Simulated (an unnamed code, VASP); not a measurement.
# Hf15Ti32N32O24 (amorphous HfO2 against TiN(100), -6 O) in two plane-wave programs

Aim: how closely do two programs agree when they are given the same cell, functional and k mesh? Of the first pair: The structure shown is the start of the unnamed-code relaxation below; VASP solves that cell, so the two are compared at the walk's first step.

Calculated with the unnamed code; plane waves, with VASP 6.6.1 beside it; PBE.

### 1. The starting structure

The cell holds 103 atoms: 32 Ti, 32 N, 15 Hf and 24 O. Its edges and angles: a = 8.500 Å, b = 8.500 Å, c = 16.715 Å, α = 90.0°, β = 90.0°, γ = 90.0°. It derives from TiN (4 planes of rocksalt TiN(100)). A slab of 4 planes of rocksalt TiN(100) (starting lattice constant a = 4.25 A), 8.50 x 8.50 A in plane. 39 atoms (15 Hf, 24 O) packed at random between the slab and its periodic image at 8.5 g/cm^3 (a layer of 8.3 A) and pushed apart as soft spheres. Langevin MD at fixed cell with the MACE-MP-0b2 small potential (Batatia et al., arXiv:2401.00096), steps of 2 fs: 0.84 ps at 3200 K with the crystal held, 3200 to 1100 K in 2.4 ps with the crystal held, 1100 to 300 K in 1.2 ps with its inner planes held; soft walls kept the melt out of the crystal while it was held. Then all atoms and the cell's height relaxed. The structure's axis is c.

### 2. The unnamed code: relaxation, PBE

The unnamed code runs on its default PAW (the set named soft_2) files.

The two programs are compared at the cell with which this relaxation starts, whose forces are those of its first step.

File input.yaml:

```yaml
crystal:
  lattice:
    - [8.5, 0.0, 0.0]
    - [0.0, 8.5, 0.0]
    - [0.0, 0.0, 16.71549]
  atoms:
    - { symbol: Ti, position: [0.99748, 0.00022, 0.17399] }
    - { symbol: "N", position: [0.24648, 0.00025, 0.17319] }
    - { symbol: Ti, position: [0.99487, 0.2442, 0.04946] }
    - { symbol: "N", position: [0.24763, 0.25036, 0.03036] }
    - { symbol: Ti, position: [0.24315, 0.00212, 0.05058] }
    - { symbol: "N", position: [0.99627, 0.99946, 0.04633] }
    - { symbol: Ti, position: [0.24713, 0.24967, 0.17045] }
    - { symbol: "N", position: [0.99777, 0.24932, 0.17216] }
    - { symbol: Ti, position: [0.00615, 0.00286, 0.4208] }
    - { symbol: "N", position: [0.25018, 0.00316, 0.43036] }
    - { symbol: Ti, position: [0.00138, 0.25103, 0.29756] }
    - { symbol: "N", position: [0.24944, 0.25198, 0.30295] }
    - { symbol: Ti, position: [0.25145, 0.00396, 0.2999] }
    - { symbol: "N", position: [0.9997, 0.00159, 0.30112] }
    - { symbol: Ti, position: [0.23897, 0.2597, 0.43431] }
    - { symbol: "N", position: [0.0004, 0.25477, 0.42984] }
    - { symbol: Ti, position: [0.99765, 0.49897, 0.17207] }
    - { symbol: "N", position: [0.24611, 0.49919, 0.17179] }
    - { symbol: Ti, position: [0.98628, 0.75392, 0.0518] }
    - { symbol: "N", position: [0.24377, 0.74811, 0.04056] }
    - { symbol: Ti, position: [0.25088, 0.49556, 0.04937] }
    - { symbol: "N", position: [0.99079, 0.49976, 0.04505] }
    - { symbol: Ti, position: [0.2455, 0.74984, 0.17209] }
    - { symbol: "N", position: [0.99643, 0.7498, 0.17328] }
    - { symbol: Ti, position: [0.0007, 0.50352, 0.41799] }
    - { symbol: "N", position: [0.24797, 0.50521, 0.42701] }
    - { symbol: Ti, position: [0.99788, 0.7518, 0.29864] }
    - { symbol: "N", position: [0.24922, 0.752, 0.29912] }
    - { symbol: Ti, position: [0.2504, 0.49997, 0.29885] }
    - { symbol: "N", position: [0.99922, 0.50131, 0.29952] }
    - { symbol: Ti, position: [0.24265, 0.75256, 0.41758] }
    - { symbol: "N", position: [0.00167, 0.75076, 0.43055] }
    - { symbol: Ti, position: [0.497, 0.99969, 0.1746] }
    - { symbol: "N", position: [0.74785, 0.99879, 0.17493] }
    - { symbol: Ti, position: [0.49577, 0.24952, 0.05338] }
    - { symbol: "N", position: [0.74388, 0.24506, 0.04147] }
    - { symbol: Ti, position: [0.74993, 0.99196, 0.05151] }
    - { symbol: "N", position: [0.49685, 0.99476, 0.0465] }
    - { symbol: Ti, position: [0.74709, 0.24673, 0.17275] }
    - { symbol: "N", position: [0.49651, 0.24874, 0.17481] }
    - { symbol: Ti, position: [0.49645, 0.00354, 0.42604] }
    - { symbol: "N", position: [0.75911, 0.00237, 0.43476] }
    - { symbol: Ti, position: [0.4978, 0.25048, 0.30341] }
    - { symbol: "N", position: [0.74907, 0.25039, 0.2994] }
    - { symbol: Ti, position: [0.7481, 0.00031, 0.30454] }
    - { symbol: "N", position: [0.4993, 0.00123, 0.30312] }
    - { symbol: Ti, position: [0.75848, 0.25445, 0.41841] }
    - { symbol: "N", position: [0.50305, 0.25298, 0.43461] }
    - { symbol: Ti, position: [0.49507, 0.49757, 0.17617] }
    - { symbol: "N", position: [0.74666, 0.49846, 0.17539] }
    - { symbol: Ti, position: [0.4972, 0.74216, 0.05827] }
    - { symbol: "N", position: [0.74265, 0.74659, 0.04827] }
    - { symbol: Ti, position: [0.73751, 0.49805, 0.05576] }
    - { symbol: "N", position: [0.4936, 0.49819, 0.04507] }
    - { symbol: Ti, position: [0.74682, 0.7509, 0.17695] }
    - { symbol: "N", position: [0.49574, 0.74871, 0.1776] }
    - { symbol: Ti, position: [0.50032, 0.50201, 0.4253] }
    - { symbol: "N", position: [0.75452, 0.50119, 0.42846] }
    - { symbol: Ti, position: [0.49921, 0.75163, 0.30413] }
    - { symbol: "N", position: [0.7485, 0.75082, 0.30348] }
    - { symbol: Ti, position: [0.74775, 0.50132, 0.30004] }
    - { symbol: "N", position: [0.49888, 0.50089, 0.30252] }
    - { symbol: Ti, position: [0.75975, 0.74533, 0.4251] }
    - { symbol: "N", position: [0.49507, 0.75309, 0.43631] }
    - { symbol: Hf, position: [0.78604, 0.00076, 0.56676] }
    - { symbol: Hf, position: [0.23903, 0.40689, 0.66828] }
    - { symbol: Hf, position: [0.47821, 0.74332, 0.56405] }
    - { symbol: Hf, position: [0.87802, 0.3199, 0.72358] }
    - { symbol: Hf, position: [0.56684, 0.09158, 0.72941] }
    - { symbol: Hf, position: [0.90275, 0.90086, 0.81771] }
    - { symbol: Hf, position: [0.22615, 0.75318, 0.91274] }
    - { symbol: Hf, position: [0.59847, 0.56297, 0.80665] }
    - { symbol: Hf, position: [0.50195, 0.96934, 0.92033] }
    - { symbol: Hf, position: [0.73386, 0.22613, 0.91143] }
    - { symbol: Hf, position: [0.95994, 0.50456, 0.91998] }
    - { symbol: Hf, position: [0.50387, 0.26482, 0.56389] }
    - { symbol: Hf, position: [0.83426, 0.67152, 0.65774] }
    - { symbol: Hf, position: [0.31946, 0.75798, 0.73314] }
    - { symbol: Hf, position: [0.23059, 0.25308, 0.89149] }
    - { symbol: O, position: [0.50323, 0.87508, 0.68797] }
    - { symbol: O, position: [0.89227, 0.90277, 0.6727] }
    - { symbol: O, position: [0.99457, 0.24939, 0.91891] }
    - { symbol: O, position: [0.42473, 0.24824, 0.68466] }
    - { symbol: O, position: [0.73011, 0.75365, 0.55791] }
    - { symbol: O, position: [0.25968, 0.29274, 0.55969] }
    - { symbol: O, position: [0.5318, 0.0076, 0.55003] }
    - { symbol: O, position: [0.49076, 0.17323, 0.84162] }
    - { symbol: O, position: [0.25354, 0.01036, 0.91619] }
    - { symbol: O, position: [0.00048, 0.497, 0.66157] }
    - { symbol: O, position: [0.79582, 0.41836, 0.83396] }
    - { symbol: O, position: [0.69467, 0.49184, 0.69835] }
    - { symbol: O, position: [0.52046, 0.50248, 0.55098] }
    - { symbol: O, position: [0.75249, 0.97703, 0.91555] }
    - { symbol: O, position: [0.79437, 0.12035, 0.78729] }
    - { symbol: O, position: [0.45547, 0.76241, 0.84691] }
    - { symbol: O, position: [0.38176, 0.52636, 0.75686] }
    - { symbol: O, position: [0.28065, 0.65432, 0.627] }
    - { symbol: O, position: [0.13311, 0.83474, 0.79377] }
    - { symbol: O, position: [0.76844, 0.72608, 0.78303] }
    - { symbol: O, position: [0.72364, 0.19473, 0.64035] }
    - { symbol: O, position: [0.21441, 0.5001, 0.91154] }
    - { symbol: O, position: [0.11972, 0.30083, 0.76819] }
    - { symbol: O, position: [0.97908, 0.74912, 0.91706] }
kpoints:
  mp_grid: { grid: [2, 2, 1] }
hamiltonian:
  xc: pbe
scf:
  occupations: { method: fermi_dirac, width: 0.1 }
output:
  forces: true
relax:
  f_tol: 0.04
  max_steps: 250
  cell: { fix: [a, b, alpha, beta, gamma] }
```

The run is started by

```sh
$ dft run input.yaml --threads 4 --pin off --max-ram 15872MiB --backend cpu --events-out ev --progress --plain --runs-dir out
```

Numbers of over 12 decimals in the logs are rounded to 6 here.

The log of the run:

```text
Engine: dft, aarch64-unknown-linux-gnu
Pseudopotentials: kind: paw
Pseudopotential: Ti, paw, valence charge 12, recommended cutoff 420 eV (normal), Ti.paw
Pseudopotential: N, paw, valence charge 5, recommended cutoff 420 eV (normal), N.paw
Pseudopotential: Hf, paw, valence charge 26, recommended cutoff 420 eV (normal), Hf.paw
Pseudopotential: O, paw, valence charge 6, recommended cutoff 420 eV (normal), O.paw
Functional definition: PBE
  parameter kappa = 0.804
  parameter beta = 0.066725
  exchange = pbe_x(kappa = kappa, mu = beta*pi^2/3)
  correlation = pbe_c(beta = beta)
Crystal: 103 atoms, lattice volume = 1207.694 Å³
Basis set: ecut = 420 eV, 23599 PW (Γ), exchange–correlation on 120×120×240 points (8 copies of the dense FFT grid, shifted against one another)
Bands: 647, of which v1, the nominal top of the filled ones, is band 539 counted from 1 (538 counted from 0)
Symmetry: 1 space group operations
Space group: P1 (ITA 1), of the structure as read, at distance tolerance 1.1e-4 Å
k-points: 4
Non-local potential: Ti, projectors of the file, l = 0: 3, l = 1: 2, l = 2: 3, l = 3: 1
Non-local potential: N, projectors of the file, l = 0: 2, l = 1: 2, l = 2: 1
Non-local potential: Hf, projectors of the file, l = 0: 3, l = 1: 2, l = 2: 2, l = 3: 3
Non-local potential: O, projectors of the file, l = 0: 2, l = 1: 2, l = 2: 1
PAW form: soft (Blöchl's): semilocal exchange-correlation on the pseudo side does not see the compensation charge
PAW one-centre angular grid: Ti, 590 points (default); XC on 64 Gauss nodes
PAW one-centre angular grid: N, 110 points (default); XC on 64 Gauss nodes
PAW one-centre angular grid: Hf, 590 points (default); XC on 64 Gauss nodes
PAW one-centre angular grid: O, 110 points (default); XC on 64 Gauss nodes
Initial density: superposition of atomic densities (neutral atoms: chi_scale 0, normalization atom), corrected by the library's trained network
Initial wavefunctions: pseudopotential atomic-orbital guess
Functional: x = pbe(κ = 0.804, μ = 0.219515), c = pbe(β = 0.066725)
SCF iter   1: F=—  HF=-341871.751154 eV  |F-HF|=—  |Δ(HF+E_count)|=         —  Δρ=8.72e-3  dr2=8.39e0  ethr=1.77e-3  ⟨swp⟩=4.0  Hψ=8993  notcnv=0
preconditioner: auto → LDOS  [metal: Δε(μ)=0.021 eV  Ē_g=17.992 eV  σ=0.100 eV  W_gap=0.05  n_scr=378 (ndim 8)  ℏωp=33.5 eV  f_vac=0.073  D(μ)=43.54/eV (n_scr^D=344)  β→1.0]
SCF iter   2: F=—  HF=-341871.469924 eV  |F-HF|=—  |Δ(HF+E_count)|=   2.81e-1  Δρ=3.99e-3  dr2=2.25e-1  ethr=7.78e-4  ⟨swp⟩=2.0  Hψ=3317  notcnv=0
SCF iter   3: F=—  HF=-341871.457974 eV  |F-HF|=—  |Δ(HF+E_count)|=   1.20e-2  Δρ=2.46e-3  dr2=7.73e-2  ethr=2.08e-5  ⟨swp⟩=2.0  Hψ=4686  notcnv=0
SCF iter   4: F=—  HF=-341871.442683 eV  |F-HF|=—  |Δ(HF+E_count)|=   1.53e-2  Δρ=4.90e-4  dr2=5.83e-3  ethr=7.17e-6  ⟨swp⟩=2.0  Hψ=4165  notcnv=0
SCF iter   5: F=—  HF=-341871.442476 eV  |F-HF|=—  |Δ(HF+E_count)|=   2.07e-4  Δρ=2.44e-4  dr2=1.37e-3  ethr=5.41e-7  ⟨swp⟩=2.0  Hψ=4164  notcnv=0
SCF iter   6: F=—  HF=-341871.442486 eV  |F-HF|=—  |Δ(HF+E_count)|=   1.04e-5  Δρ=1.03e-4  dr2=2.61e-4  ethr=1.27e-7  ⟨swp⟩=2.0  Hψ=4775  notcnv=0
SCF iter   7: F=—  HF=-341871.442472 eV  |F-HF|=—  |Δ(HF+E_count)|=   1.41e-5  Δρ=3.95e-5  dr2=3.68e-5  ethr=2.42e-8  ⟨swp⟩=2.2  Hψ=4817  notcnv=0
SCF iter   8: F=—  HF=-341871.439960 eV  |F-HF|=—  |Δ(HF+E_count)|=   2.51e-3  Δρ=2.09e-5  dr2=6.13e-6  ethr=3.41e-9  ⟨swp⟩=2.5  Hψ=4840  notcnv=0
SCF iter   9: F=—  HF=-341871.439960 eV  |F-HF|=—  |Δ(HF+E_count)|=   7.86e-7  Δρ=8.09e-6  dr2=1.17e-6  ethr=5.68e-10  ⟨swp⟩=2.0  Hψ=4131  notcnv=0
SCF iter  10: F=—  HF=-341871.439960 eV  |F-HF|=—  |Δ(HF+E_count)|=   1.26e-7  Δρ=3.26e-6  dr2=1.94e-7  ethr=1.09e-10  ⟨swp⟩=2.2  Hψ=4221  notcnv=0
SCF iter  11: F=-341871.439960 eV  HF=-341871.439960 eV  |F-HF|=2.27e-8  |Δ(HF+E_count)|=   7.80e-9  Δρ=1.70e-6  dr2=4.81e-8  ethr=9.28e-12  ⟨swp⟩=5.0  Hψ=8929  notcnv=0
SCF 1 converged in 11 iterations: F = -341871.439960 eV  dr2 = 4.81e-8
  greatest PAW one-centre occupation: 0.999 electrons in one spin orbital (limit 2), on the Ti atom at site 40 (counted from 0), in its partial waves of l = 0
relax step   1: F+E_penalty+E_count = -341871.43996041 eV  Δ(F+E_penalty+E_count) = +0.000e0 eV  max|allowed force component| = 1.304e0 eV/Å  Δτ_max = 0.0000 Å  P = -0.928 GPa  Ω = 1207.694 Å³  fix = [a, b, alpha, beta, gamma]  reactions: a -1.564, b -1.355 GPa; alpha +1.242, beta +1.705, gamma -1.095 GPa/rad  (11 SCF iters, dr2 threshold 1.00e-7 eV, accepted)
Crystal: 103 atoms, lattice volume = 1209.574 Å³
Basis set: ecut = 420 eV, 23647 PW (Γ), exchange–correlation on 120×120×240 points (8 copies of the dense FFT grid, shifted against one another)
Initial density: handed on by an earlier stage of this run
Initial wavefunctions: those handed on with the density
iter 1 solved again at ethr=9.54e-4 eV; its pass at ethr=3.10e-3 eV (dr2=1.03e1 eV) is discarded
[...]
cell:  # Å, volume = 1217.8414 Å³
    - [8.5, 0, 0]
    - [0, 8.5, 0]
    - [0, 0, 16.855937]
  atoms:
    - { symbol: Ti, position: [0.993247, -0.00415632, 0.178643] }
    - { symbol: N, position: [0.245115, -0.00448402, 0.176154] }
    - { symbol: Ti, position: [0.991879, 0.232589, 0.050867] }
    - { symbol: N, position: [0.245982, 0.242856, 0.041626] }
    - { symbol: Ti, position: [0.238645, -0.00742629, 0.055611] }
    - { symbol: N, position: [0.994853, 0.992417, 0.052860] }
    - { symbol: Ti, position: [0.247900, 0.245083, 0.171433] }
    - { symbol: N, position: [0.995191, 0.243962, 0.172930] }
    - { symbol: Ti, position: [0.00710465, 0.0020238, 0.419655] }
    - { symbol: N, position: [0.245167, -0.000958436, 0.428327] }
    - { symbol: Ti, position: [-0.00265544, 0.245708, 0.297333] }
    - { symbol: N, position: [0.246115, 0.247739, 0.301522] }
    - { symbol: Ti, position: [0.249989, 0.00111847, 0.298713] }
    - { symbol: N, position: [0.995944, -0.00257139, 0.302892] }
    - { symbol: Ti, position: [0.237527, 0.257226, 0.431711] }
    - { symbol: N, position: [-0.00228584, 0.250786, 0.427934] }
    - { symbol: Ti, position: [0.993299, 0.492884, 0.174147] }
    - { symbol: N, position: [0.245153, 0.493929, 0.173573] }
    - { symbol: Ti, position: [0.985098, 0.751978, 0.055449] }
    - { symbol: N, position: [0.243011, 0.741661, 0.047458] }
    - { symbol: Ti, position: [0.255782, 0.491988, 0.053688] }
    - { symbol: N, position: [0.993266, 0.493683, 0.046435] }
    - { symbol: Ti, position: [0.246320, 0.744300, 0.173575] }
    - { symbol: N, position: [0.993882, 0.744967, 0.175317] }
    - { symbol: Ti, position: [-0.00069212, 0.497318, 0.416402] }
    - { symbol: N, position: [0.244431, 0.502815, 0.423219] }
    - { symbol: Ti, position: [0.993153, 0.747769, 0.298314] }
    - { symbol: N, position: [0.245491, 0.747027, 0.300470] }
    - { symbol: Ti, position: [0.248750, 0.493519, 0.296522] }
    - { symbol: N, position: [0.996007, 0.496299, 0.299418] }
    - { symbol: Ti, position: [0.232552, 0.745510, 0.417842] }
    - { symbol: N, position: [-0.00274817, 0.747437, 0.429124] }
    - { symbol: Ti, position: [0.496363, 0.996773, 0.174217] }
    - { symbol: N, position: [0.745092, 0.994668, 0.176731] }
    - { symbol: Ti, position: [0.499282, 0.247527, 0.049435] }
    - { symbol: N, position: [0.744282, 0.242199, 0.041705] }
    - { symbol: Ti, position: [0.750878, 0.986308, 0.053048] }
    - { symbol: N, position: [0.498604, 0.992192, 0.047793] }
    - { symbol: Ti, position: [0.742977, 0.244014, 0.171755] }
    - { symbol: N, position: [0.495492, 0.243468, 0.175187] }
    - { symbol: Ti, position: [0.487720, 0.00478541, 0.425339] }
    - { symbol: N, position: [0.750644, -0.00468343, 0.432537] }
    - { symbol: Ti, position: [0.495607, 0.245205, 0.306192] }
    - { symbol: N, position: [0.745852, 0.245822, 0.300643] }
    - { symbol: Ti, position: [0.743567, -0.00251784, 0.306024] }
    - { symbol: N, position: [0.495587, -0.0029712, 0.301693] }
    - { symbol: Ti, position: [0.759317, 0.256701, 0.421570] }
    - { symbol: N, position: [0.497585, 0.250618, 0.431118] }
    - { symbol: Ti, position: [0.495017, 0.491470, 0.177760] }
    - { symbol: N, position: [0.744826, 0.493417, 0.173947] }
    - { symbol: Ti, position: [0.501893, 0.736932, 0.057091] }
    - { symbol: N, position: [0.742213, 0.742377, 0.052176] }
    - { symbol: Ti, position: [0.732817, 0.496256, 0.051888] }
    - { symbol: N, position: [0.494254, 0.494257, 0.048721] }
    - { symbol: Ti, position: [0.744005, 0.743286, 0.179395] }
    - { symbol: N, position: [0.494697, 0.744930, 0.177056] }
    - { symbol: Ti, position: [0.493680, 0.497210, 0.423425] }
    - { symbol: N, position: [0.750261, 0.496495, 0.426029] }
    - { symbol: Ti, position: [0.494987, 0.748531, 0.305176] }
    - { symbol: N, position: [0.745866, 0.746012, 0.303715] }
    - { symbol: Ti, position: [0.743197, 0.494593, 0.298199] }
    - { symbol: N, position: [0.495654, 0.496247, 0.301559] }
    - { symbol: Ti, position: [0.757128, 0.737162, 0.424076] }
    - { symbol: N, position: [0.493823, 0.749834, 0.432264] }
    - { symbol: Hf, position: [0.766592, 0.00766081, 0.561498] }
    - { symbol: Hf, position: [0.239591, 0.427181, 0.659373] }
    - { symbol: Hf, position: [0.478123, 0.744262, 0.555949] }
    - { symbol: Hf, position: [0.874545, 0.332065, 0.715498] }
    - { symbol: Hf, position: [0.560058, 0.132438, 0.745909] }
    - { symbol: Hf, position: [0.918166, 0.912677, 0.837696] }
    - { symbol: Hf, position: [0.251225, 0.744176, 0.921409] }
    - { symbol: Hf, position: [0.605813, 0.556008, 0.803216] }
    - { symbol: Hf, position: [0.506190, 0.983099, 0.921793] }
    - { symbol: Hf, position: [0.742128, 0.246097, 0.904122] }
    - { symbol: Hf, position: [0.976489, 0.497812, 0.921961] }
    - { symbol: Hf, position: [0.502576, 0.266004, 0.560165] }
    - { symbol: Hf, position: [0.851297, 0.702062, 0.662190] }
    - { symbol: Hf, position: [0.334794, 0.786257, 0.736522] }
    - { symbol: Hf, position: [0.258539, 0.236219, 0.910628] }
    - { symbol: O, position: [0.522074, 0.908140, 0.700500] }
    - { symbol: O, position: [0.922074, 0.921018, 0.643114] }
    - { symbol: O, position: [1.008409, 0.242230, 0.920605] }
    - { symbol: O, position: [0.426979, 0.271274, 0.679658] }
    - { symbol: O, position: [0.723447, 0.754880, 0.561490] }
    - { symbol: O, position: [0.256609, 0.297748, 0.555634] }
    - { symbol: O, position: [0.516027, 0.00304277, 0.550840] }
    - { symbol: O, position: [0.383398, 0.110231, 0.823518] }
    - { symbol: O, position: [0.239994, -0.013057, 0.932754] }
    - { symbol: O, position: [0.000906856, 0.523271, 0.649444] }
    - { symbol: O, position: [0.845358, 0.443611, 0.823640] }
    - { symbol: O, position: [0.698725, 0.517942, 0.695232] }
    - { symbol: O, position: [0.504987, 0.504937, 0.551929] }
    - { symbol: O, position: [0.759921, 0.981879, 0.925220] }
    - { symbol: O, position: [0.817400, 0.121525, 0.787195] }
    - { symbol: O, position: [0.461605, 0.760102, 0.847690] }
    - { symbol: O, position: [0.380434, 0.548449, 0.750072] }
    - { symbol: O, position: [0.284231, 0.699695, 0.627063] }
    - { symbol: O, position: [0.138090, 0.831595, 0.797947] }
    - { symbol: O, position: [0.794415, 0.752911, 0.782717] }
    - { symbol: O, position: [0.719860, 0.201853, 0.637900] }
    - { symbol: O, position: [0.228504, 0.490442, 0.916663] }
    - { symbol: O, position: [0.105384, 0.294611, 0.729531] }
    - { symbol: O, position: [0.995158, 0.744077, 0.926044] }
```

The job ended after 49 min (4 threads of Arm Neoverse V1, shared host; peak memory 9.9 GiB).

The column dr2 measures how far the density is from self-consistency, as an energy; F and HF (Harris–Foulkes) agree once it is small.

(Continued in part 2 of 2.)

[Lines on the potential files, build, host, timing and source positions are cut from VASP's logs without a mark.]

[Logs are printed without paths, hosts, clocks, repeated set-up lines and the standing remarks that a program may print on its own settings, such as how far it seeks lower states.]

[Hosts, paths, dates, database ids (printed as entryN), source tags and the programs' standing remarks are cut or masked in the printed files.]

[VASP runs that did not converge can be left out without a line of their own.]
